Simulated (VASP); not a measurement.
# BaInSn (P-6m2) in VASP: single point with PBE

Aim: the single point of BaInSn with PBE.

Program: VASP 6.6.1. These are calculated values, not measurements. Logs are shortened: lines on timing, memory, paths and dates and some standing lists are left out, and cuts for length are marked.

## 1. The cell of the first run

It takes space group P-6m2 (No. 187, hexagonal). The conventional cell has a = 4.958 Å, b = 4.958 Å, c = 5.080 Å, α = 90.00°, β = 90.00°, γ = 120.00°. Within 5.1 Å of Ba (site symmetry -6m2) lie 6 In at 3.83 Å and 6 Sn at 3.83 Å and 8 Ba at 4.96 to 5.08 Å. In (site symmetry -6m2) has 3 Sn at 2.86 Å and 6 Ba at 3.83 Å within 3.9 Å. Sn (site symmetry -6m2) has 3 In at 2.86 Å and 6 Ba at 3.83 Å within 3.9 Å.

## 2. Single point, PBE

File INCAR:

```
SYSTEM = BaInSn
PREC = Accurate
ENCUT = 520
EDIFF = 1E-6
ISMEAR = 0
SIGMA = 0.1
LREAL = .False.
LASPH = .True.
NELM = 100
ALGO = Normal
ISIF = 2
LWAVE = .False.
LCHARG = .True.
GGA = PE
LELF = .True.
LVHAR = .True.
NBANDS = 26
```

File KPOINTS:

```
regular mesh
0
Gamma
  12 12 8
  0 0 0
```

File POSCAR:

```
BaInSn
1.0
    4.9579366108      0.0000000000      0.0000000000
   -2.4789683054      4.2936990553      0.0000000000
    0.0000000000      0.0000000000      5.0804780948
Ba In Sn
1 1 1
Direct
    0.0000000000      0.0000000000      0.0000000000
    0.3333333333      0.6666666667      0.5000000000
    0.6666666667      0.3333333333      0.5000000000
```

Potentials or basis: VASP PAW PBE potentials, release 64 (Ba_sv, In_d, Sn_d).

On the command line:

```bash
cat potpaw_PBE.64/Ba_sv/POTCAR potpaw_PBE.64/In_d/POTCAR potpaw_PBE.64/Sn_d/POTCAR > POTCAR
mpirun -np 1 vasp_std > vasp.out
```

OUTCAR:

```text
SYSTEM = BaInSn
   PREC = Accurate
   ENCUT = 520
   EDIFF = 1E-6
   ISMEAR = 0
   LREAL = .False.
   LASPH = .True.
   NELM = 100
   ISIF = 2
   GGA = PE

 ion  position               nearest neighbor table
   1  0.000  0.000  0.000-   2 3.83   3 3.83   2 3.83   3 3.83   2 3.83   2 3.83   3 3.83   3 3.83
                             3 3.83   3 3.83   2 3.83   2 3.83
   2  0.333  0.667  0.500-   3 2.86   3 2.86   3 2.86   1 3.83   1 3.83   1 3.83   1 3.83   1 3.83
                             1 3.83
   3  0.667  0.333  0.500-   2 2.86   2 2.86   2 2.86   1 3.83   1 3.83   1 3.83   1 3.83   1 3.83
                             1 3.83

  LATTYP: Found a hexagonal cell.
 ALAT       =     4.9579366108
 C/A-ratio  =     1.0247162265

  Lattice vectors:

 A1 = (   4.9579366108,   0.0000000000,   0.0000000000)
 A2 = (  -2.4789683054,   4.2936990553,   0.0000000000)
 A3 = (   0.0000000000,   0.0000000000,   5.0804780948)

Analysis of symmetry for initial positions (statically):
=====================================================================
 Subroutine PRICEL returns:
 Original cell was already a primitive cell.

 Routine SETGRP: Setting up the symmetry group for a
 hexagonal supercell.

 Subroutine GETGRP returns: Found 12 space group operations
 (whereof 12 operations were pure point group operations)
 out of a pool of 24 trial point group operations.

The static configuration has the point symmetry D_3h.

Analysis of symmetry for dynamics (positions and initial velocities):
=====================================================================
 Subroutine PRICEL returns:
 Original cell was already a primitive cell.

 Routine SETGRP: Setting up the symmetry group for a
 hexagonal supercell.

 Subroutine GETGRP returns: Found 12 space group operations
 (whereof 12 operations were pure point group operations)
 out of a pool of 24 trial point group operations.

The dynamic configuration has the point symmetry D_3h.

 Subroutine INISYM returns: Found 12 space group operations
 (whereof 12 operations are pure point group operations),
 and found     1 'primitive' translations

----------------------------------------------------------------------------------------

                                     Primitive cell

  volume of cell :     108.1526
[... 86 lines left out ...]
   LNONCOLLINEAR =      F non collinear calculations
   LSORBIT =      F    spin-orbit coupling
   LASPH  =      T    aspherical Exc in radial PAW
   ENCUT  =  520.0 eV  38.22 Ry    6.18 a.u.   9.22  9.22  9.45*2*pi/ulx,y,z
   NELM   =    100;   NELMIN=  2; NELMDL= -5     # of ELM steps
   EDIFF  = 0.1E-05   stopping-criterion for ELM
   LREAL  =      F    real-space projection
   EDIFFG = 0.1E-04   stopping-criterion for IOM
   NSW    =      0    number of steps for IOM
   IBRION =     -1    ionic relax: 0-MD 1-quasi-New 2-CG
   NFREE  =      0    steps in history (QN), initial steepest desc. (CG)
   ISIF   =      2    stress and relaxation
   ISYM   =      2    0-nonsym 1-usesym 2-fastsym
   POTIM  = 0.5000    time-step for ionic-motion
   TEBEG  =    0.0;   TEEND  =   0.0 temperature during run
   PSTRESS=    0.0 pullay stress
   NELECT =      37.0000    total number of electrons
   NUPDOWN=      -1.0000    fix difference up-down
   EMIN   =  10.00;   EMAX   =-10.00  energy-range for DOS
   EFERMI =   0.00;   METHOD = LEGACY
   ISMEAR =     0;   SIGMA  =   0.10  broadening in eV -4-tet -1-fermi 0-gaus
   EFERMI_NEDOS =   21; number of points for ismear=-14 and -15
   IALGO  =     38    algorithm
   IMIX   =      4    mixing-type and parameters
     AMIX     =   0.40;   BMIX     =  1.00
     AMIX_MAG =   1.60;   BMIX_MAG =  1.00
  volume/ion in A,a.u.               =      36.05       243.28
  Fermi-wavevector in a.u.,A,eV,Ry     =   1.144976  2.163691 17.836828  1.310970
  Thomas-Fermi vector in A             =   2.281666
   LORBIT       =      0    0 simple, 1 ext, 2 COOP (PROOUT), +10 PAW based schemes
   GGA     = PE    functional components
   LHFCALC =     F    Hartree Fock is set to
   AEXX    =    0.0000 exact exchange contribution
   IVDW    =     0    specifies the selected vdW correction
   LEPSILON=     F    determine dielectric tensor
   LRPA    =     F    only Hartree local field effects (RPA)
 non-spin polarized calculation
 Gauss-broadening in eV      SIGMA  =   0.10
  energy-cutoff  :      520.00
  volume of cell :      108.15
 maximum number of plane-waves:      2932
 NGX is ok and might be reduce to    40
   NGX = 19   NGY = 19   NGZ = 19

 number of electron      36.9999999 magnetization

 Free energy of the ion-electron system (eV)
  ---------------------------------------------------
  ext. energy  EPLUGINS =         0.00000000
  ---------------------------------------------------
  free energy    TOTEN  =        -9.81637120 eV

  energy without entropy =       -9.80865201  energy(sigma->0) =       -9.81251160

 E-fermi :   4.6659     XC(G=0):  -8.9949

 val. band max:        4.6618575764   @ k =   0.3333   0.0833   0.1250
 cond. band min:       4.6680581836   @ k =   0.3333   0.3333   0.1250
 fundamental gap:      0.0062006071
 Fermi energy:         4.6659211352

 k-point     1 :       0.0000    0.0000    0.0000
  band No.  band energies     occupation
      1     -23.6199      2.00000
      2     -16.6437      2.00000
      3     -16.6437      2.00000
      4     -16.5606      2.00000
      5     -16.5606      2.00000
      6     -16.5566      2.00000
[... 685 lines left out ...]
     25       8.8761      0.00000
     26       9.8329      0.00000

 [... further k-points ...]

------------------------ aborting loop because EDIFF is reached ----------------------------------------

  FORCE on cell =-STRESS in cart. coord.  units (eV):
  Direction    XX          YY          ZZ          XY          YZ          ZX
  --------------------------------------------------------------------------------------
  -------------------------------------------------------------------------------------
  Total        0.0507110      0.0507110      0.1155885      0.0000000      0.0000000      0.0000000
  in kB        0.7512342      0.7512342      1.7123319      0.0000000      0.0000000      0.0000000
  external PRESSURE =       1.0716001 kB  Pullay stress =       0.0000000 kB

 VOLUME and BASIS-vectors are now :
 -----------------------------------------------------------------------------
  energy-cutoff  :      520.00
  volume of cell :      108.15
      direct lattice vectors                 reciprocal lattice vectors
     4.957936611  0.000000000  0.000000000     0.201696810  0.116449708  0.000000000
    -2.478968305  4.293699055  0.000000000     0.000000000  0.232899415  0.000000000
     0.000000000  0.000000000  5.080478095     0.000000000  0.000000000  0.196831869

 POSITION                                       TOTAL-FORCE (eV/Angst)
 -----------------------------------------------------------------------------------
      0.00000      0.00000      0.00000        -0.000000      0.000000      0.000000
     -0.00000      2.86247      2.54024        -0.000000     -0.000000      0.000000
      2.47897      1.43123      2.54024         0.000000     -0.000000      0.000000
 -----------------------------------------------------------------------------------
    total drift:                                0.000000     -0.000000      0.000000

  FREE ENERGIE OF THE ION-ELECTRON SYSTEM (eV)
  ---------------------------------------------------
  free  energy   TOTEN  =        -9.8163711997 eV

  energy  without entropy=       -9.8086520097  energy(sigma->0) =       -9.81251160
```

stdout:

```text
POSCAR found type information on POSCAR BaInSn
 POSCAR found :  3 types and       3 ions
 scaLAPACK will be used
 LDA part: xc-table for (Slater+PW92), standard interpolation
 POSCAR, INCAR and KPOINTS ok, starting setup
 FFT: planning ... GRIDC
 FFT: planning ... GRID_SOFT
 FFT: planning ... GRID
 WAVECAR not read
 entering main loop
```

Run time: 2.2 min. Hardware: 1 thread of Intel Xeon Platinum 8488C (Sapphire Rapids), shared host; peak memory 0.45 GiB.

What came out:

| Quantity | Value |
| --- | --- |
| Free energy | -9.8164 eV |
| Pressure | 0.1 GPa |
| Band gap on the k mesh | zero (an odd number of electrons rules out a gap without spin polarisation) |

Stress tensor (GPa, compression positive):
```
0.08 0.00 0.00
0.00 0.08 0.00
0.00 0.00 0.17
```

Levels at points of the mesh, in eV from the Fermi level:
```
           k point  band 17  band 18  band 19  band 20  band 21  band 22
(0.00, 0.00, 0.00)    -1.12    -1.12    -0.85     0.33     2.59     2.59
(0.50, 0.00, 0.00)    -1.77    -0.90    -0.64     1.71     2.41     2.71
(0.00, 0.00, 0.50)    -1.02    -0.60    -0.60     0.94     0.94     2.03
(0.50, 0.00, 0.50)    -2.24    -1.29    -0.76     0.74     3.58     4.16
```

Caveat: spin-orbit coupling is left out, which moves the levels of the heavy elements.
